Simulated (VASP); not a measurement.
# CaHClO in VASP: notebook

CaHClO is run at these levels: r2SCAN; tasks: single point.

Program: VASP 6.6.1. These are calculated values, not measurements. Logs are shortened: lines on timing, memory, paths and dates and some standing lists are left out, and cuts for length are marked.

### 1 The cell of the first run

Symmetry: P6_3mc, No. 186, hexagonal system. The conventional cell has a = 3.870 Å, b = 3.870 Å, c = 9.810 Å, α = 90.00°, β = 90.00°, γ = 120.00°. Ca (site symmetry 3m) has 3 O at 2.33 Å and 3 H at 2.77 Å and 4 Cl at 2.87 to 3.11 Å within 3.2 Å. H (site symmetry 3m) has 1 O at 0.97 Å within 1.3 Å. Cl (site symmetry 3m) has 3 H at 2.67 Å and 4 Ca at 2.87 to 3.11 Å and 6 O at 3.31 to 3.33 Å within 3.5 Å. O (site symmetry 3m) has 1 H at 0.97 Å within 1.3 Å.

### 2 Single point, r2SCAN

File POSCAR:

```
CaHClO
1.0
    3.8698375038      0.0000000000      0.0000000000
   -1.9349187519      3.3513775868      0.0000000000
    0.0000000000      0.0000000000      9.8098290700
Ca H Cl O
2 2 2 2
Direct
    0.3333333300      0.6666666700      0.0000723500
    0.6666666700      0.3333333300      0.5000723500
    0.0000000000      0.0000000000      0.1669379700
    0.0000000000      0.0000000000      0.6669379700
    0.3333333300      0.6666666700      0.3166660000
    0.6666666700      0.3333333300      0.8166660000
    0.0000000000      0.0000000000      0.0681226800
    0.0000000000      0.0000000000      0.5681226800
```

File INCAR.step1:

```
SYSTEM = CaHClO
PREC = Accurate
ENCUT = 520
ISMEAR = 0
SIGMA = 0.02
LREAL = .FALSE.
LASPH = .TRUE.
NELM = 80
NBANDS = 34
GGA = PE
ALGO = Normal
EDIFF = 1E-4
LWAVE = .TRUE.
LCHARG = .FALSE.
```

File INCAR.step2:

```
SYSTEM = CaHClO
PREC = Accurate
ENCUT = 520
EDIFF = 1E-6
ISMEAR = 0
SIGMA = 0.02
LREAL = .FALSE.
LASPH = .TRUE.
NELM = 80
ALGO = Normal
ISIF = 2
LWAVE = .FALSE.
LCHARG = .FALSE.
METAGGA = R2SCAN
LMIXTAU = .TRUE.
NBANDS = 34
ISTART = 1
```

File KPOINTS:

```
Automatic mesh
0
G
  6 6 4
  0 0 0
```

Potentials or basis: VASP PAW PBE potentials, release 64 (Ca_sv, H, Cl, O).

The run is started by

```console
> cat potpaw_PBE.64/Ca_sv/POTCAR potpaw_PBE.64/H/POTCAR potpaw_PBE.64/Cl/POTCAR potpaw_PBE.64/O/POTCAR > POTCAR
> cp INCAR.step1 INCAR
> mpirun -np 1 vasp_std > vasp.out
> cp INCAR.step2 INCAR
> mpirun -np 1 vasp_std > vasp.out
```

OUTCAR:

```text
SYSTEM = CaHClO
   PREC = Accurate
   ENCUT = 520
   EDIFF = 1E-6
   ISMEAR = 0
   LREAL = .FALSE.
   LASPH = .TRUE.
   NELM = 80
   ISIF = 2
   METAGGA = R2SCAN
   ISTART = 1

 ion  position               nearest neighbor table
   1  0.333  0.667  0.000-   7 2.33   7 2.33   7 2.33   6 2.87   6 2.87   6 2.87
   2  0.667  0.333  0.500-   8 2.33   8 2.33   8 2.33   5 2.87   5 2.87   5 2.87
   3  0.000  0.000  0.167-   7 0.97
   4  0.000  0.000  0.667-   8 0.97
   5  0.333  0.667  0.317-   2 2.87   2 2.87   2 2.87
   6  0.667  0.333  0.817-   1 2.87   1 2.87   1 2.87
   7  0.000  0.000  0.068-   3 0.97   1 2.33   1 2.33   1 2.33
   8  0.000  0.000  0.568-   4 0.97   2 2.33   2 2.33   2 2.33

  LATTYP: Found a hexagonal cell.
 ALAT       =     3.8698375038
 C/A-ratio  =     2.5349459920

  Lattice vectors:

 A1 = (   3.8698375038,   0.0000000000,   0.0000000000)
 A2 = (  -1.9349187519,   3.3513775868,   0.0000000000)
 A3 = (   0.0000000000,   0.0000000000,   9.8098290700)

Analysis of symmetry for initial positions (statically):
=====================================================================
 Subroutine PRICEL returns:
 Original cell was already a primitive cell.

 Routine SETGRP: Setting up the symmetry group for a
 hexagonal supercell.

 Subroutine GETGRP returns: Found 12 space group operations
 (whereof  6 operations were pure point group operations)
 out of a pool of 24 trial point group operations.

The static configuration has the point symmetry C_3v.
 The point group associated with its full space group is C_6v.

Analysis of symmetry for dynamics (positions and initial velocities):
=====================================================================
 Subroutine PRICEL returns:
 Original cell was already a primitive cell.

 Routine SETGRP: Setting up the symmetry group for a
 hexagonal supercell.

 Subroutine GETGRP returns: Found 12 space group operations
 (whereof  6 operations were pure point group operations)
 out of a pool of 24 trial point group operations.

The dynamic configuration has the point symmetry C_3v.
 The point group associated with its full space group is C_6v.

 Subroutine INISYM returns: Found 12 space group operations
 (whereof  6 operations are pure point group operations),
 and found     1 'primitive' translations

----------------------------------------------------------------------------------------

                                     Primitive cell

  volume of cell :     127.2265

  direct lattice vectors                    reciprocal lattice vectors
     3.869837504  0.000000000  0.000000000     0.258408783  0.149192380  0.000000000
    -1.934918752  3.351377587  0.000000000     0.000000000  0.298384761  0.000000000
     0.000000000  0.000000000  9.809829070     0.000000000  0.000000000  0.101938575

  length of vectors
     3.869837504  3.869837504  9.809829070     0.298384761  0.298384761  0.101938575

  position of ions in fractional coordinates (direct lattice)
     0.333333330  0.666666670  0.000072350
     0.666666670  0.333333330  0.500072350
     0.000000000  0.000000000  0.166937970
     0.000000000  0.000000000  0.666937970
     0.333333330  0.666666670  0.316666000
     0.666666670  0.333333330  0.816666000
     0.000000000  0.000000000  0.068122680
     0.000000000  0.000000000  0.568122680

  ion indices of the primitive-cell ions
   primitive index   ion index
                 1           1
                 2           2
                 3           3
                 4           4
                 5           5
                 6           6
                 7           7
                 8           8

----------------------------------------------------------------------------------------

 KPOINTS: Automatic mesh

Automatic generation of k-mesh.
 Grid dimensions read from file:
 generate k-points for:    6    6    4

 Generating k-lattice:

  Cartesian coordinates                     Fractional coordinates (reciprocal lattice)
     0.043068131  0.024865397  0.000000000     0.166666667  0.000000000  0.000000000
     0.000000000  0.049730793  0.000000000     0.000000000  0.166666667  0.000000000
     0.000000000  0.000000000  0.025484644     0.000000000  0.000000000  0.250000000

  Length of vectors
     0.049730793  0.049730793  0.025484644

  Shift w.r.t. Gamma in fractional coordinates (k-lattice)
     0.000000000  0.000000000  0.000000000

 Subroutine IBZKPT returns following result:
 ===========================================

 Found     21 irreducible k-points:

 Following reciprocal coordinates:
            Coordinates               Weight
  0.000000  0.000000  0.000000      1.000000
  0.166667 -0.000000  0.000000      6.000000
  0.333333  0.000000  0.000000      6.000000
  0.500000 -0.000000  0.000000      3.000000
  0.166667  0.166667  0.000000      6.000000
  0.333333  0.166667  0.000000     12.000000
[... 13 lines left out ...]
  0.333333  0.166667  0.500000     12.000000
[... 62 lines left out ...]
  ext. energy  EPLUGINS =         0.00000000
  ---------------------------------------------------
  free energy    TOTEN  =       -63.72584774 eV

  energy without entropy =      -63.72584774  energy(sigma->0) =      -63.72584774

 E-fermi :  -0.1745     XC(G=0):  -9.3981

 val. band max:       -0.3121076521   @ k =   0.0000   0.0000   0.0000
 cond. band min:       5.7909273932   @ k =   0.0000   0.0000   0.0000
 fundamental gap:      6.1030350453
 Fermi energy:        -0.1745101331

 k-point     1 :       0.0000    0.0000    0.0000
  band No.  band energies     occupation
      1     -39.1857      2.00000
      2     -39.1854      2.00000
      3     -19.6220      2.00000
      4     -19.5815      2.00000
      5     -19.2505      2.00000
      6     -19.2504      2.00000
[... 26 lines left out ...]
     33       8.9586      0.00000
     34       9.4001      0.00000

 k-point     2 :       0.1667   -0.0000    0.0000
  band No.  band energies     occupation
      1     -39.1816      2.00000
      2     -39.1814      2.00000
      3     -19.6448      2.00000
      4     -19.6248      2.00000
      5     -19.3727      2.00000
      6     -19.3635      2.00000
[... 26 lines left out ...]
     33       9.1920      0.00000
     34       9.4379      0.00000

 k-point     3 :       0.3333    0.0000    0.0000
  band No.  band energies     occupation
      1     -39.1734      2.00000
      2     -39.1732      2.00000
      3     -19.8157      2.00000
      4     -19.8069      2.00000
      5     -19.4248      2.00000
      6     -19.4069      2.00000
[... 26 lines left out ...]
     33       9.2961      0.00000
     34       9.3896      0.00000

 k-point     4 :       0.5000   -0.0000    0.0000
  band No.  band energies     occupation
      1     -39.1693      2.00000
      2     -39.1692      2.00000
      3     -19.9177      2.00000
      4     -19.9082      2.00000
      5     -19.4068      2.00000
      6     -19.4007      2.00000
[... 26 lines left out ...]
     33       9.1930      0.00000
     34       9.2627      0.00000

 k-point     5 :       0.1667    0.1667    0.0000
  band No.  band energies     occupation
      1     -39.1754      2.00000
      2     -39.1753      2.00000
      3     -19.7522      2.00000
      4     -19.7486      2.00000
      5     -19.4270      2.00000
      6     -19.4065      2.00000
[... 510 lines left out ...]
 k-point    19 :       0.1667    0.1667    0.5000
  band No.  band energies     occupation
      1     -39.1754      2.00000
      2     -39.1754      2.00000
      3     -19.7505      2.00000
      4     -19.7505      2.00000
      5     -19.4167      2.00000
      6     -19.4167      2.00000
[... 26 lines left out ...]
     33       9.2476      0.00000
     34       9.2476      0.00000

 k-point    20 :       0.3333    0.1667    0.5000
  band No.  band energies     occupation
      1     -39.1692      2.00000
      2     -39.1692      2.00000
      3     -19.8847      2.00000
      4     -19.8847      2.00000
      5     -19.4060      2.00000
      6     -19.4060      2.00000
[... 26 lines left out ...]
     33       9.1045      0.00000
     34       9.1045      0.00000

 k-point    21 :       0.3333    0.3333    0.5000
  band No.  band energies     occupation
      1     -39.1672      2.00000
      2     -39.1672      2.00000
      3     -19.9020      2.00000
      4     -19.9020      2.00000
      5     -19.4015      2.00000
      6     -19.4015      2.00000
[... 26 lines left out ...]
     33       9.1143      0.00000
     34       9.1143      0.00000

------------------------ aborting loop because EDIFF is reached ----------------------------------------

  FORCE on cell =-STRESS in cart. coord.  units (eV):
  Direction    XX          YY          ZZ          XY          YZ          ZX
  --------------------------------------------------------------------------------------
  -------------------------------------------------------------------------------------
  Total        0.0024272      0.0024272      0.0000910      0.0000000      0.0000000      0.0000000
  in kB        0.0305657      0.0305657      0.0011462      0.0000000      0.0000000      0.0000000
  external PRESSURE =       0.0207592 kB  Pullay stress =       0.0000000 kB

 VOLUME and BASIS-vectors are now :
 -----------------------------------------------------------------------------
  energy-cutoff  :      520.00
  volume of cell :      127.23
      direct lattice vectors                 reciprocal lattice vectors
     3.869837504  0.000000000  0.000000000     0.258408783  0.149192380  0.000000000
    -1.934918752  3.351377587  0.000000000     0.000000000  0.298384761  0.000000000
     0.000000000  0.000000000  9.809829070     0.000000000  0.000000000  0.101938575

 POSITION                                       TOTAL-FORCE (eV/Angst)
 -----------------------------------------------------------------------------------
     -0.00000      2.23425      0.00071         0.000000      0.000000      0.006213
      1.93492      1.11713      4.90562        -0.000000     -0.000000      0.006213
      0.00000      0.00000      1.63763         0.000000     -0.000000      0.007076
      0.00000      0.00000      6.54255        -0.000000     -0.000000      0.007076
     -0.00000      2.23425      3.10644         0.000000     -0.000000      0.009637
      1.93492      1.11713      8.01135         0.000000     -0.000000      0.009637
      0.00000      0.00000      0.66827        -0.000000     -0.000000     -0.022926
      0.00000      0.00000      5.57319         0.000000      0.000000     -0.022926
 -----------------------------------------------------------------------------------
    total drift:                               -0.000047      0.000027      0.006633

  FREE ENERGIE OF THE ION-ELECTRON SYSTEM (eV)
  ---------------------------------------------------
  free  energy   TOTEN  =       -63.7258477397 eV

  energy  without entropy=      -63.7258477397  energy(sigma->0) =      -63.72584774
```

It took 3.6 min on 1 thread of Intel Xeon 6975P-C (Granite Rapids), shared host; peak memory 0.33 GiB.

Results:

| Quantity | Value |
| --- | --- |
| Free energy | -63.7258 eV |
| Pressure | 0.0 GPa |
| Largest force | 0.023 eV/Å |
| Band gap on the k mesh | 6.10 eV |

Forces in eV/Å, atoms in the order of the input:
```
Ca   0.000  0.000  0.006
Ca   0.000  0.000  0.006
H    0.000  0.000  0.007
H    0.000  0.000  0.007
Cl   0.000  0.000  0.010
Cl   0.000  0.000  0.010
O    0.000  0.000 -0.023
O    0.000  0.000 -0.023
```

Levels at points of the mesh, in eV from the valence-band top:
```
           k point  band 22  band 23  band 24  band 25  band 26  band 27
(0.00, 0.00, 0.00)    -0.26     0.00     0.00     6.10     6.89     8.04
(0.50, 0.00, 0.00)    -0.37    -0.29    -0.17     6.70     7.61     7.86
(0.00, 0.00, 0.50)    -0.11    -0.11    -0.11     6.85     6.85     7.60
(0.50, 0.00, 0.50)    -0.44    -0.33    -0.33     7.07     7.07     7.96
```

Caveat: the PAW data sets were made with another functional, which shifts forces and pressure a little. A k mesh can miss the band edges.

### 3 Single point, r2SCAN (strained and its atoms moved)

File POSCAR:

```
CaHClO
1.0
    3.8704566778      0.0000000000      0.0000000000
   -1.9352283389      3.3519138072      0.0000000000
    0.0000000000      0.0000000000      9.2228088985
Ca H Cl O
2 2 2 2
Direct
    0.3333333333      0.6666666667      0.0009492146
    0.6666666667      0.3333333333      0.5008001315
    0.0000000000      0.0000000000      0.1725397962
    0.0000000000      0.0000000000      0.6672118050
    0.3333333333      0.6666666667      0.3157898095
    0.6666666667      0.3333333333      0.8104256330
    0.0000000000      0.0000000000      0.0668710948
    0.0000000000      0.0000000000      0.5690105154
```

File INCAR.step1:

```
PREC     = Accurate       # precision mode
ENCUT    = 520            # plane-wave cutoff, eV
ISMEAR   = 0              # smearing method
SIGMA    = 0.02           # smearing width, eV
LREAL    = F              # projectors in reciprocal space
LASPH    = T              # aspherical terms in the spheres
NELM     = 80             # most SCF steps
NBANDS   = 34             # bands
GGA      = PE             # functional
ALGO     = Normal         # electronic algorithm
EDIFF    = 1E-4           # SCF threshold, eV
LWAVE    = T              # write WAVECAR
LCHARG   = F              # write CHGCAR
```

File INCAR.step2:

```
PREC     = Accurate       # precision mode
ENCUT    = 520            # plane-wave cutoff, eV
EDIFF    = 1E-6           # SCF threshold, eV
ISMEAR   = 0              # smearing method
SIGMA    = 0.02           # smearing width, eV
LREAL    = F              # projectors in reciprocal space
LASPH    = T              # aspherical terms in the spheres
NELM     = 80             # most SCF steps
ALGO     = Normal         # electronic algorithm
ISIF     = 2              # what is computed and relaxed
LWAVE    = F              # write WAVECAR
LCHARG   = F              # write CHGCAR
METAGGA  = R2SCAN         # meta-GGA
LMIXTAU  = T            
NBANDS   = 34             # bands
ISTART   = 1
```

File KPOINTS:

```
Automatic mesh
0
Gamma
  6 6 4
```

Potentials or basis: VASP PAW PBE potentials, release 64 (Ca_sv, H, Cl, O).

The run is started by

```console
> cat potpaw_PBE.64/Ca_sv/POTCAR potpaw_PBE.64/H/POTCAR potpaw_PBE.64/Cl/POTCAR potpaw_PBE.64/O/POTCAR > POTCAR
> cp INCAR.step1 INCAR
> mpirun -np 1 vasp_std > vasp.out
> cp INCAR.step2 INCAR
> mpirun -np 1 vasp_std > vasp.out
```

Run time: 3.6 min. Hardware: 1 thread of Intel Xeon 6975P-C (Granite Rapids), shared host; peak memory 0.31 GiB.

The run converged. Its results:

* Free energy: -63.4974 eV
* Pressure: 4.4 GPa
* Largest force: 3.922 eV/Å
* Band gap on the k mesh: 6.39 eV

Forces on the atoms (eV/Å):
```
Ca   0.000  0.000 -0.077
Ca   0.000  0.000  0.134
H    0.000  0.000 -0.329
H    0.000  0.000  3.854
Cl   0.000  0.000 -0.167
Cl   0.000  0.000  0.154
O    0.000  0.000  0.353
O    0.000  0.000 -3.922
```

Stress tensor (GPa, compression positive):
```
2.12 0.00 0.00
0.00 2.12 0.00
0.00 0.00 9.00
```

Levels at points of the mesh, in eV from the valence-band top:
| k point | band 21 | band 22 | band 23 | band 24 | band 25 | band 26 | band 27 | band 28 |
| --- | --- | --- | --- | --- | --- | --- | --- | --- |
| (0.00, 0.00, 0.00) | -0.42 | -0.42 | 0.00 | 0.00 | 6.39 | 6.76 | 8.17 | 8.17 |
| (0.50, 0.00, 0.00) | -0.59 | -0.32 | -0.15 | -0.06 | 6.64 | 7.79 | 8.07 | 8.40 |
| (0.00, 0.00, 0.50) | -0.21 | -0.21 | -0.13 | -0.13 | 6.90 | 7.09 | 7.89 | 7.99 |
| (0.50, 0.00, 0.50) | -0.39 | -0.30 | -0.29 | -0.18 | 7.09 | 7.17 | 8.21 | 8.24 |

Caveat: the cell differs from its parent crystal (strained and its atoms moved); the cell stands under pressure; the PAW data sets were made with another functional, which shifts forces and pressure a little. A k mesh can miss the band edges.

### 4 Single point, r2SCAN (one atom moved)

File POSCAR:

```
CaHClO
1.0
    3.8698375038      0.0000000000      0.0000000000
   -1.9349187519      3.3513775868      0.0000000000
    0.0000000000      0.0000000000      9.8098290700
Ca H Cl O
2 2 2 2
Direct
    0.3333333333      0.6666666667      0.0000723500
    0.6666666667      0.3333333333      0.5000723500
    0.0000000000      0.0000000000      0.1761124418
    0.0000000000      0.0000000000      0.6669379700
    0.3333333333      0.6666666667      0.3166660000
    0.6666666667      0.3333333333      0.8166660000
    0.0000000000      0.0000000000      0.0681226800
    0.0000000000      0.0000000000      0.5681226800
```

File INCAR.step1:

```
  PREC = Accurate
  ENCUT = 520
  ISMEAR = 0
  SIGMA = 0.02
  LREAL = F
  LASPH = T
  NELM = 100
  NBANDS = 34
  GGA = PE
  ALGO = Normal
  EDIFF = 1E-4
  LWAVE = T
  LCHARG = F
```

File INCAR.step2:

```
  PREC = Accurate
  ENCUT = 520
  EDIFF = 1E-7
  ISMEAR = 0
  SIGMA = 0.02
  LREAL = F
  LASPH = T
  NELM = 100
  ALGO = Normal
  ISIF = 2
  LWAVE = F
  LCHARG = T
  METAGGA = R2SCAN
  LMIXTAU = T
  LELF = T
  LVHAR = T
  NBANDS = 34
  ISTART = 1
```

KPOINTS is that of step 3.

The run is started by

```console
> cat potpaw_PBE.64/Ca_sv/POTCAR potpaw_PBE.64/H/POTCAR potpaw_PBE.64/Cl/POTCAR potpaw_PBE.64/O/POTCAR > POTCAR
> cp INCAR.step1 INCAR
> mpirun -np 1 vasp_std > vasp.out
> cp INCAR.step2 INCAR
> mpirun -np 1 vasp_std > vasp.out
```

Wall time 4.7 min (1 thread of Intel Xeon 6975P-C (Granite Rapids), shared host); peak memory 0.34 GiB.

The run converged. Its results:

```yaml
Free_energy: -63.5649 eV
Pressure: -1.4 GPa
Largest_force: 3.226 eV/Å
Band_gap_on_the_k_mesh: 6.01 eV
```

Forces on the atoms (eV/Å):
```
Ca   0.000  0.000  0.069
Ca   0.000  0.000  0.054
H    0.000  0.000 -3.226
H    0.000  0.000  0.013
Cl   0.000  0.000  0.057
Cl   0.000  0.000 -0.012
O    0.000  0.000  3.092
O    0.000  0.000 -0.046
```

Stress tensor (GPa, compression positive):
```
-0.06  0.00  0.00
 0.00 -0.06  0.00
 0.00  0.00 -4.11
```

Levels at points of the mesh, in eV from the valence-band top:
| k point | band 22 | band 23 | band 24 | band 25 | band 26 | band 27 |
| --- | --- | --- | --- | --- | --- | --- |
| (0.00, 0.00, 0.00) | -0.30 | 0.00 | 0.00 | 6.01 | 6.82 | 8.02 |
| (0.50, 0.00, 0.00) | -0.36 | -0.26 | -0.14 | 6.65 | 7.62 | 7.84 |
| (0.00, 0.00, 0.50) | -0.18 | -0.08 | -0.08 | 6.66 | 6.84 | 7.57 |
| (0.50, 0.00, 0.50) | -0.37 | -0.35 | -0.27 | 7.00 | 7.08 | 7.90 |

Caveat: the cell differs from its parent crystal (one atom moved); the PAW data sets were made with another functional, which shifts forces and pressure a little.

### 5 Overview

| cell | gap on the mesh (eV) | pressure (GPa) | largest force (eV/Å) |
| --- | --- | --- | --- |
| a = 3.870, b = 3.870, c = 9.810 Å, angles 90.0, 90.0, 120.0°, 8 atoms, atomic positions A | 6.10 | 0.0 | 0.02 |
| a = 3.870, b = 3.870, c = 9.223 Å, angles 90.0, 90.0, 120.0°, 8 atoms, atomic positions B | 6.39 | 4.4 | 3.92 |
| a = 3.870, b = 3.870, c = 9.810 Å, angles 90.0, 90.0, 120.0°, 8 atoms, atomic positions C | 6.01 | -1.4 | 3.23 |

Alike in all rows: task single point; level r2SCAN; potentials or basis VASP PAW PBE potentials, release 64 (Ca_sv, H, Cl, O); no spin polarisation; k mesh 6 × 6 × 4; cutoff (eV) 520; smearing gaussian 0.02 eV.

Caveats: the PAW data sets were made with another functional, which shifts forces and pressure a little; the cell stands under pressure (at least some runs).

Total energies depend on the potentials used, so only differences within one code and one set of settings carry meaning.
